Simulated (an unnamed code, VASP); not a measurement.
# CaF2 (Fluorite) in two plane-wave programs

One calculation is typed for both programs; each brings its own data sets and cutoff. How far apart do they land?

Method: plane waves, with VASP 6.6.1 beside it; G0W0 gap at PBE, in the unnamed code.

### Step 1. Set-up

It takes space group Fm-3m (No. 225, cubic). Conventional cell: a = 5.569 Å, b = 5.569 Å, c = 5.569 Å, α = 90.00°, β = 90.00°, γ = 90.00°. Nearest to Ca lie 8 F at 2.41 Å. Nearest to F lie 4 Ca at 2.41 Å. Farther neighbours and most contacts between anions are not listed.

### Step 2. The unnamed code: G0W0 gap, PBE

The unnamed code runs on its default PAW (the set named soft_2) files.

Quasiparticle shifts depend on high empty states and on the cores, so they are the hardest test of two PAW sets.

The input, input.yaml:

```yaml
crystal:
  lattice:
    - [0.0, 2.784562618, 2.784562618]
    - [2.784562618, 0.0, 2.784562618]
    - [2.784562618, 2.784562618, 0.0]
  atoms:
    - { symbol: Ca, position: [0.0, 0.0, 0.0] }
    - { symbol: F, position: [0.75, 0.75, 0.75] }
    - { symbol: F, position: [0.25, 0.25, 0.25] }
hamiltonian:
  xc: pbe
  pseudopotentials: { kind: paw }
kpoints:
  mp_grid: { grid: [6, 6, 6] }
scf:
  occupations: { method: fixed }
gw:
  n_empty_bands: 164
  ecut_chi: 150.0
  qp_bands: [v2, c2]
  qp_kpoints: band_edges
  screening: { model: contour_deformation }
```

The run is started by

```bash
> dft run input.yaml --threads 4 --pin off --max-ram 9216MiB --backend cpu --events-out ev --progress --plain --runs-dir out
```

Numbers of over 12 decimals in the logs are rounded to 6 here.

Log:

```text
Engine: dft, aarch64-unknown-linux-gnu
Pseudopotentials: kind: paw
Pseudopotential: Ca, paw, valence charge 10, recommended cutoff 420 eV (normal), Ca.paw
Pseudopotential: F, paw, valence charge 7, recommended cutoff 420 eV (normal), F.paw
Functional definition: PBE
  parameter kappa = 0.804
  parameter beta = 0.066725
  exchange = pbe_x(kappa = kappa, mu = beta*pi^2/3)
  correlation = pbe_c(beta = beta)
Crystal: 3 atoms, lattice volume = 43.182 Å³
Basis set: ecut = 420 eV, 869 PW (Γ)
Bands: 16, of which v1, the nominal top of the filled ones, is band 12 counted from 1 (11 counted from 0)
Symmetry: 48 space group operations
Space group: Fm-3m (ITA 225), of the structure as read, at distance tolerance 3.5e-5 Å
k-points: 16 of 216
Non-local potential: Ca, projectors of the file, l = 0: 3, l = 1: 2, l = 2: 2
Non-local potential: F, projectors of the file, l = 0: 2, l = 1: 2, l = 2: 1
PAW form: soft (Blöchl's): semilocal exchange-correlation on the pseudo side does not see the compensation charge
PAW one-centre angular grid: Ca, 110 points (default); XC on 64 Gauss nodes
PAW one-centre angular grid: F, 110 points (default); XC on 64 Gauss nodes
Initial density: superposition of atomic densities (neutral atoms: chi_scale 0, normalization atom), corrected by the library's trained network
Initial wavefunctions: pseudopotential atomic-orbital guess
Functional: x = pbe(κ = 0.804, μ = 0.219515), c = pbe(β = 0.066725)
SCF iter   1: F=—  HF=-3439.801364 eV  |F-HF|=—  |Δ(HF+E_count)|=         —  Δρ=5.34e-4  dr2=4.95e-5  ethr=1.77e-3  ⟨swp⟩=4.6  Hψ=1280  notcnv=0  defer=16
preconditioner: auto → none  [insulator: Δε(μ)=6.958 eV  Ē_g=18.123 eV  n_scr=14 (ndim 8)  ℏωp=26.5 eV  f_vac=0.131  ε∞_Penn≈3.1]
SCF iter   2: F=—  HF=-3439.801690 eV  |F-HF|=—  |Δ(HF+E_count)|=   3.26e-4  Δρ=7.99e-4  dr2=2.13e-4  ethr=2.06e-7  ⟨swp⟩=3.2  Hψ=715  notcnv=0  defer=29
SCF iter   3: F=—  HF=-3439.801666 eV  |F-HF|=—  |Δ(HF+E_count)|=   2.43e-5  Δρ=3.79e-4  dr2=5.16e-5  ethr=2.06e-7  ⟨swp⟩=2.0  Hψ=361  notcnv=0  defer=29
SCF iter   4: F=—  HF=-3439.801704 eV  |F-HF|=—  |Δ(HF+E_count)|=   3.79e-5  Δρ=4.57e-5  dr2=4.01e-7  ethr=2.06e-7  ⟨swp⟩=2.4  Hψ=443  notcnv=0  defer=29
SCF iter   5: F=—  HF=-3439.801706 eV  |F-HF|=—  |Δ(HF+E_count)|=   1.95e-6  Δρ=3.34e-5  dr2=3.94e-7  ethr=1.67e-9  ⟨swp⟩=2.0  Hψ=445  notcnv=0  defer=29
SCF iter   6: F=—  HF=-3439.801705 eV  |F-HF|=—  |Δ(HF+E_count)|=   5.29e-8  Δρ=1.62e-5  dr2=1.11e-7  ethr=1.64e-9  ⟨swp⟩=2.0  Hψ=352  notcnv=0  defer=29
SCF iter   7: F=-3439.801705 eV  HF=-3439.801705 eV  |F-HF|=9.07e-9  |Δ(HF+E_count)|=   3.38e-8  Δρ=5.02e-6  dr2=1.01e-8  ethr=4.17e-10  ⟨swp⟩=5.4  Hψ=1037  notcnv=0
SCF 1 converged in 7 iterations: F = -3439.801705 eV  dr2 = 1.01e-8
  greatest PAW one-centre occupation: 0.995 electrons in one spin orbital (limit 2), on the Ca atom at site 0 (counted from 0), in its partial waves of l = 0
NSCF: frozen V_eff on 16 k-points
G₀W₀ screening: q 1/16
G₀W₀ screening: q 2/16 (q-point 6)
G₀W₀ screening: q 3/16 (q-point 7)
G₀W₀ screening: q 4/16 (q-point 8)
G₀W₀ screening: q 5/16 (q-point 11)
G₀W₀ screening: q 6/16 (q-point 14)
G₀W₀ screening: q 7/16 (q-point 15)
G₀W₀ screening: q 8/16 (q-point 9)
G₀W₀ screening: q 9/16 (q-point 12)
G₀W₀ screening: q 10/16 (q-point 16)
G₀W₀ screening: q 11/16 (q-point 2)
G₀W₀ screening: q 12/16 (q-point 3)
G₀W₀ screening: q 13/16 (q-point 5)
G₀W₀ screening: q 14/16 (q-point 10)
G₀W₀ screening: q 15/16 (q-point 4)
G₀W₀ screening: q 16/16 (q-point 13)
G₀W₀ self-energy: k 1/15
G₀W₀ self-energy: k 2/15
G₀W₀ self-energy: k 3/15
G₀W₀ self-energy: k 4/15
G₀W₀ self-energy: k 5/15
G₀W₀ self-energy: k 6/15
G₀W₀ self-energy: k 7/15
G₀W₀ self-energy: k 8/15
G₀W₀ self-energy: k 9/15
G₀W₀ self-energy: k 10/15
G₀W₀ self-energy: k 11/15
G₀W₀ self-energy: k 12/15
G₀W₀ self-energy: k 13/15
G₀W₀ self-energy: k 14/15
G₀W₀ self-energy: k 15/15
G₀W₀ screening: q 1/16
G₀W₀ screening: q 2/16 (q-point 6)
G₀W₀ screening: q 3/16 (q-point 7)
G₀W₀ screening: q 4/16 (q-point 8)
G₀W₀ screening: q 5/16 (q-point 11)
G₀W₀ screening: q 6/16 (q-point 14)
G₀W₀ screening: q 7/16 (q-point 15)
G₀W₀ screening: q 8/16 (q-point 9)
G₀W₀ screening: q 9/16 (q-point 12)
G₀W₀ screening: q 10/16 (q-point 16)
G₀W₀ screening: q 11/16 (q-point 2)
G₀W₀ screening: q 12/16 (q-point 3)
G₀W₀ screening: q 13/16 (q-point 5)
G₀W₀ screening: q 14/16 (q-point 10)
G₀W₀ screening: q 15/16 (q-point 4)
G₀W₀ screening: q 16/16 (q-point 13)
G₀W₀ self-energy: k 16/16
NSCF: frozen V_eff on 1 k-points
NSCF: frozen V_eff on 1 k-points
SCF converged after 7 iterations
Free energy (F): -3439.801705 eV
Harris-Foulkes:  -3439.801705 eV  (|F-HF|=9.07e-9)
Internal energy: -3439.801705 eV  (E = F + TS)
E sigma→0 (E₀):  -3439.801705 eV
Fermi energy:    2.782860 eV
--- Per-component energies (eV) ---
  E_band       = -200.422609
  E_kinetic    = 691.996730
  E_local      = -1835.848303  (includes V_loc(G=0)·N_el)
  E_nonlocal   = 209.868489
  E_hartree    = 654.000724
  E_xc         = -298.544487
  E_vxc        = -377.900319  (∫ρ·V_xc dr)
  E_paw        = -1259.307784  (= ΣΔE_a)
  E_vpaw       = -196.542351  (= ΣTr[D̂ρ^β])
  E_aug_tail   = 0.004112  (compensation charges beyond the density's cutoff)
  E_ewald      = -1601.971186
  E_smearing   = -0.000000  (= −TS)
  E_closure    = -0.000000  (closes the sum)
  Σ components = -3439.801705   (vs F -3439.801705, Δ=0.00e0)
--- Band table (eV; the first three rows and the last of 16) ---
  k-point 0: bands = [... 8 lower, 0.8545, 2.5375, 2.5375, 2.5375, 9.7442, 11.7200, 11.7200, 13.5543]
  k-point 1: bands = [... 8 lower, 1.0422, 2.2589, 2.4242, 2.4242, 10.3990, 11.7662, 11.7662, 13.3366]
  k-point 2: bands = [... 8 lower, 1.4043, 1.8011, 2.1654, 2.1654, 11.6099, 11.8592, 11.8592, 13.1698]
  k-point 15: bands = [... 8 lower, 1.5051, 2.1196, 2.5066, 2.7271, 10.9509, 12.1399, 12.3294, 12.6856]
--- G₀W₀: contour deformation, 5 samples at zero and on the imaginary axis and 2 off it, 216 q-points, 164 empty bands' worth ---
  eigenvalues of the whole cell's RPA ε∞ on this k-mesh (on a slab, of 1 + 4πα/V) = 2.1560, 2.1560, 2.1560; static W/v taken at q = 0 is 0.463813
  bands read: the sum over 176 bands ends inside a degenerate multiplet in 4 slots, whose members it reads at an even weight; the widest, k=0: bands 176 to 177 (counted from 1) at 1/2 each
  gw.qp_kpoints: band_edges: 16 of 16 stored k-points solved, in 2 passes; an edge of the gap read off the rows below is read off those points alone
  `?` marks the rows in doubt; gw_qp.tsv's column doubts and the gw_qp event give each row's grounds
    ik  band        ε_KS         Σx   Σc(E_QP)       V_xc       Z   E_QP_lin       E_QP  E_QP is
     0    11      2.5375   -31.5233     5.5416   -23.8006  0.7882     0.3021     0.3563  root
     0    12      2.5375   -31.5233     5.5416   -23.8006  0.7882     0.3021     0.3563  root
     0    13      9.7442    -5.7983    -3.2401   -10.0048  0.8833    10.7152    10.7105  root
     0    14     11.7200    -7.8791    -4.6464   -15.5467  0.8512    14.8275    14.7411  root
     1    11      2.4242   -31.3038     5.5288   -23.5763  0.7881     0.1696     0.2255  root
     1    12      2.4242   -31.3038     5.5288   -23.5763  0.7881     0.1696     0.2255  root
     1    13     10.3990    -6.4623    -3.1960   -10.7096  0.8786    11.4562    11.4504  root
     1    14     11.7662    -8.0455    -4.6267   -15.6905  0.8502    14.8711    14.7844  root
     2    11      2.1654   -30.9455     5.5301   -23.1748  0.7871    -0.1353    -0.0752  root
     2    12      2.1654   -30.9455     5.5301   -23.1748  0.7871    -0.1353    -0.0752  root
     2    13     11.6099    -7.2730    -3.5371   -12.4541  0.8682    13.2713    13.2539  root
     2    14     11.8592    -8.2684    -4.6190   -15.9122  0.8483    14.9728    14.8840  root
     3    11      1.9883   -30.8668     5.5660   -23.0266  0.7859    -0.3496    -0.2859  root
     3    12      1.9883   -30.8668     5.5660   -23.0266  0.7859    -0.3496    -0.2859  root
     3    13     11.9056    -8.3194    -4.6317   -15.9855  0.8475    15.0304    14.9400  root
     3    14     11.9056    -8.3194    -4.6317   -15.9855  0.8475    15.0304    14.9400  root
     4    11      2.5476   -31.5644     5.5449   -23.8429  0.7881     0.3170     0.3710  root
     4    12      2.5476   -31.5644     5.5449   -23.8429  0.7881     0.3170     0.3710  root
     4    13     10.6110    -6.6938    -3.1775   -10.9521  0.8767    11.6981    11.6918  root
     4    14     11.6412    -7.9464    -4.5110   -15.3551  0.8523    14.6155    14.5388  root
     5    11      2.4060   -31.2672     5.5242   -23.5458  0.7879     0.1528     0.2088  root
     5    12      2.4320   -31.3673     5.5374   -23.6384  0.7877     0.1849     0.2405  root
     5    13     11.2691    -7.9018    -3.7258   -13.7359  0.8599    13.4101    13.3775  root
     5    14     11.9849    -7.4051    -4.0516   -13.6531  0.8614    14.2186    14.1813  root
[...]
9    14     12.3174    -8.3441    -4.9277   -16.5175  0.8434    15.6770    15.5630  root ?
[...]
11    14     12.1561    -8.5279    -4.7518   -16.4124  0.8443    15.3907    15.2888  root ?
[...]
13    14     12.1222    -8.2432    -4.7450   -16.0821  0.8464    15.3134    15.2160  root
    14    11      2.4688   -31.3464     5.5177   -23.6556  0.7878     0.2413     0.2958  root
    14    12      2.5231   -31.4400     5.5418   -23.7211  0.7880     0.2918     0.3460  root
    14    13     11.1474    -7.9458    -3.9093   -14.2338  0.8568    13.5704    13.5260  root
    14    14     12.1453    -8.4068    -4.7651   -16.3013  0.8451    15.3757    15.2747  root ?
    15    11      2.5066   -31.3429     5.5072   -23.6788  0.7879     0.2963     0.3497  root
    15    12      2.7271   -31.8458     5.5684   -24.1293  0.7883     0.5274     0.5789  root
    15    13     10.9509    -8.0612    -3.8151   -14.1975  0.8573    13.3136    13.2720  root
    15    14     12.1399    -9.0858    -4.6033   -16.7698  0.8510    15.3058    15.2206  root
```

Wall time 52 s (4 threads of Arm Neoverse V1, shared host); peak memory 0.45 GiB.

In the SCF lines HF is the Harris–Foulkes energy and dr2 the Hartree energy of the density residual, in eV; the loop may stop once dr2 is under the threshold and the program's other checks hold. Hψ counts applications of the Hamiltonian.

(Continued in part 2 of 2.)

[Lines on the potential files, build, host, timing and source positions are cut from VASP's logs without a mark.]

[Logs are printed without paths, hosts, clocks, repeated set-up lines and the standing remarks that a program may print on its own settings, such as how far it seeks lower states.]

[Hosts, paths, dates, database ids (printed as entryN), source tags and the programs' standing remarks are cut or masked in the printed files.]
